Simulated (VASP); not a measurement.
# LuBi (Fm-3m) in VASP: notebook, part 2 of 2

VASP 6.6.1.

## 3. Single point, PBEsol

This run uses another cell than the first one, of 27.95 Å³/atom.

The input, INCAR:

```
ALGO = Normal
EDIFF = 1E-6
ENCUT = 520
GGA = PS
ISIF = 2
ISMEAR = -1
LASPH = T
LCHARG = F
LREAL = F
LWAVE = F
NBANDS = 27
NELM = 100
PREC = Accurate
SIGMA = 0.08
```

The input, KPOINTS:

```
k-points
0
Gamma
  14 14 14
```

The input, POSCAR:

```
LuBi
1.0
    0.0000000000      3.0349607455      3.0349607455
    3.0349607455      0.0000000000      3.0349607455
    3.0349607455      3.0349607455      0.0000000000
Lu Bi
1 1
Direct
    0.5000000000      0.5000000000      0.5000000000
    0.0000000000      0.0000000000      0.0000000000
```

Potentials or basis: VASP PAW PBE potentials, release 64 (Lu, Bi_d).

The run is started by

```sh
cat potpaw_PBE.64/Lu/POTCAR potpaw_PBE.64/Bi_d/POTCAR > POTCAR
mpirun -np 1 vasp_std > vasp.out
```

OUTCAR:

```text
EDIFF = 1E-6
   ENCUT = 520
   GGA = PS
   ISIF = 2
   ISMEAR = -1
   LASPH = T
   LREAL = F
   NELM = 100
   PREC = Accurate

 ion  position               nearest neighbor table
   1  0.500  0.500  0.500-   2 3.03   2 3.03   2 3.03   2 3.03   2 3.03   2 3.03
   2  0.000  0.000  0.000-   1 3.03   1 3.03   1 3.03   1 3.03   1 3.03   1 3.03

  LATTYP: Found a face centered cubic cell.
 ALAT       =     6.0699214910

  Lattice vectors:

[... 186 lines left out ...]
      1     -51.1670      2.00000
      2     -21.8281      2.00000
      3     -21.8281      2.00000
      4     -21.8281      2.00000
      5     -16.6175      2.00000
      6     -16.6175      2.00000
[... 709 lines left out ...]
     26      11.8423      0.00000
     27      13.4871      0.00000

 [... further k-points ...]
[... 5 lines left out ...]
  --------------------------------------------------------------------------------------
  -------------------------------------------------------------------------------------
  Total        0.7213986      0.7213986      0.7213986      0.0000000     -0.0000000     -0.0000000
  in kB       20.6726735     20.6726735     20.6726735      0.0000000     -0.0000000     -0.0000000
  external PRESSURE =      20.6726735 kB  Pullay stress =       0.0000000 kB

 VOLUME and BASIS-vectors are now :
 -----------------------------------------------------------------------------
  energy-cutoff  :      520.00
  volume of cell :       55.91
      direct lattice vectors                 reciprocal lattice vectors
     0.000000000  3.034960745  3.034960745    -0.164746777  0.164746777  0.164746777
     3.034960745  0.000000000  3.034960745     0.164746777 -0.164746777  0.164746777
     3.034960745  3.034960745  0.000000000     0.164746777  0.164746777 -0.164746777

 POSITION                                       TOTAL-FORCE (eV/Angst)
 -----------------------------------------------------------------------------------
      3.03496      3.03496      3.03496         0.000000      0.000000      0.000000
      0.00000      0.00000      0.00000        -0.000000     -0.000000     -0.000000
 -----------------------------------------------------------------------------------
    total drift:                                0.000000     -0.000000      0.000000

  FREE ENERGIE OF THE ION-ELECTRON SYSTEM (eV)
  ---------------------------------------------------
  free  energy   TOTEN  =       -10.7659865779 eV

  energy  without entropy=      -10.7586497597  energy(sigma->0) =      -10.76231817
```

OSZICAR:

```text
N       E                     dE             d eps       ncg     rms          rms(c)
DAV:   1     0.284484293278E+03    0.28448E+03   -0.17602E+04  7393   0.445E+03
DAV:   2     0.217477312053E+02   -0.26274E+03   -0.25710E+03  5830   0.578E+02
DAV:   3    -0.827421784678E+01   -0.30022E+02   -0.29742E+02  6760   0.143E+02
DAV:   4    -0.109261164709E+02   -0.26519E+01   -0.26230E+01 10145   0.311E+01
DAV:   5    -0.110022153800E+02   -0.76099E-01   -0.76048E-01  7287   0.442E+00    0.551E+00
DAV:   6    -0.108090442254E+02    0.19317E+00   -0.43919E-01  9067   0.140E+01    0.282E+00
DAV:   7    -0.107667706663E+02    0.42274E-01   -0.19650E-01  8968   0.334E+00    0.518E-01
DAV:   8    -0.107657115783E+02    0.10591E-02   -0.16907E-02  8836   0.165E+00    0.157E-01
DAV:   9    -0.107659299521E+02   -0.21837E-03   -0.86950E-04  8133   0.320E-01    0.596E-02
DAV:  10    -0.107659889484E+02   -0.58996E-04   -0.27303E-04  8774   0.172E-01    0.148E-02
DAV:  11    -0.107659878902E+02    0.10582E-05   -0.15858E-05  6758   0.268E-02    0.797E-03
DAV:  12    -0.107659866035E+02    0.12866E-05   -0.73215E-06  7097   0.336E-02    0.136E-03
DAV:  13    -0.107659865779E+02    0.25571E-07   -0.45705E-07  3692   0.840E-03
   1 F= -.10765987E+02 E0= -.10762318E+02  d E =-.733682E-02
```

It took 5.1 min on 1 thread of Intel Xeon 8259CL, shared host; peak memory 0.28 GiB.

What came out:

| Quantity | Value |
| --- | --- |
| Free energy | -10.7660 eV |
| Pressure | 2.1 GPa |
| Band gap on the k mesh | zero (bands 20 and 21 overlap by 1.59 eV) |

Caveat: the PAW data sets were made with another functional, which shifts forces and pressure a little; spin-orbit coupling is left out, which moves the levels of the heavy elements.

## 4. Single point, PBEsol

This run uses another cell than the first one, of 28.38 Å³/atom.

Changes to INCAR since step 3:

```diff
@@ -11,3 +11,3 @@
 NBANDS = 27
-NELM = 100
+NELM = 80
 PREC = Accurate
```

KPOINTS is that of step 3.

The input, POSCAR:

```
LuBi
1.0
    0.0000000000      3.0503531274      3.0503531274
    3.0503531274      0.0000000000      3.0503531274
    3.0503531274      3.0503531274      0.0000000000
Lu Bi
1 1
Direct
    0.5000000000      0.5000000000      0.5000000000
    0.0000000000      0.0000000000      0.0000000000
```

The run is started by

```sh
cat potpaw_PBE.64/Lu/POTCAR potpaw_PBE.64/Bi_d/POTCAR > POTCAR
mpirun -np 1 vasp_std > vasp.out
```

Wall time 5.4 min (1 thread of Intel Xeon 8259CL, shared host); peak memory 0.27 GiB.

The run converged. Its results:

```
Free energy            : -10.7747 eV
Pressure               : 1.1 GPa
Band gap on the k mesh : zero (bands 20 and 21 overlap by 1.52 eV)
```

Levels at points of the mesh, in eV from the Fermi level:
```
           k point  band 17  band 18  band 19  band 20  band 21  band 22  band 23  band 24
(0.00, 0.00, 0.00)    -5.42     1.00     1.00     1.00     1.14     1.14     1.14     2.03
(0.50, 0.00, 0.00)    -5.41    -5.09    -1.92    -1.92     2.76     2.92     2.92     3.03
(0.50, 0.50, 0.00)    -5.43    -3.50    -0.93    -0.93    -0.53     1.56     2.92     3.72
```

Caveat: the PAW data sets were made with another functional, which shifts forces and pressure a little; spin-orbit coupling is left out, which moves the levels of the heavy elements.

## 5. Single point, PBEsol

This run uses another cell than the first one, of 28.83 Å³/atom.

The input, INCAR:

```
PREC = Accurate ; ENCUT = 520
EDIFF = 1E-7 ; ISMEAR = -1
SIGMA = 0.08 ; LREAL = F
LASPH = T ; NELM = 80
ALGO = Normal ; ISIF = 2
LWAVE = F ; LCHARG = F
GGA = PS ; NBANDS = 27
```

The input, KPOINTS:

```
Automatic mesh
0
Gamma
  14 14 14
```

The input, POSCAR:

```
LuBi
1.0
    0.0000000000      3.0663020727      3.0663020727
    3.0663020727      0.0000000000      3.0663020727
    3.0663020727      3.0663020727      0.0000000000
Lu Bi
1 1
Direct
    0.5000000000      0.5000000000      0.5000000000
    0.0000000000      0.0000000000      0.0000000000
```

The run is started by

```sh
cat potpaw_PBE.64/Lu/POTCAR potpaw_PBE.64/Bi_d/POTCAR > POTCAR
mpirun -np 1 vasp_std > vasp.out
```

Run time: 4.2 min. Hardware: 1 thread of Intel Xeon 8259CL, shared host; peak memory 0.28 GiB.

Results (log left out):

- Free energy: -10.7783 eV
- Pressure: 0.1 GPa
- Band gap on the k mesh: zero (bands 20 and 21 overlap by 1.45 eV)

Levels at points of the mesh, in eV from the Fermi level:
| k point | band 17 | band 18 | band 19 | band 20 | band 21 | band 22 | band 23 | band 24 |
| --- | --- | --- | --- | --- | --- | --- | --- | --- |
| (0.00, 0.00, 0.00) | -5.46 | 0.96 | 0.96 | 0.96 | 1.14 | 1.14 | 1.14 | 2.00 |
| (0.50, 0.00, 0.00) | -5.45 | -5.04 | -1.89 | -1.89 | 2.72 | 2.89 | 2.89 | 2.98 |
| (0.50, 0.50, 0.00) | -5.47 | -3.47 | -0.94 | -0.94 | -0.50 | 1.48 | 2.87 | 3.67 |

Caveat: the PAW data sets were made with another functional, which shifts forces and pressure a little; spin-orbit coupling is left out, which moves the levels of the heavy elements.

## 6. Summary

| cell | gap on the mesh (eV) | pressure (GPa) |
| --- | --- | --- |
| a = 4.252 Å, angles 60.0°, 2 atoms | none | 4.1 |
| a = 4.292 Å, angles 60.0°, 2 atoms | none | 2.1 |
| a = 4.314 Å, angles 60.0°, 2 atoms | none | 1.1 |
| a = 4.336 Å, angles 60.0°, 2 atoms | none | 0.1 |

Alike in all rows: task single point; level PBEsol; potentials or basis VASP PAW PBE potentials, release 64 (Lu, Bi_d); no spin polarisation; k mesh 14 × 14 × 14; cutoff (eV) 520; smearing fermi-dirac 0.08 eV.

Caveats: the PAW data sets were made with another functional, which shifts forces and pressure a little; spin-orbit coupling is left out, which moves the levels of the heavy elements; the cell stands under pressure (at least some runs).

Absolute energies hang on the potentials; compare differences alone.
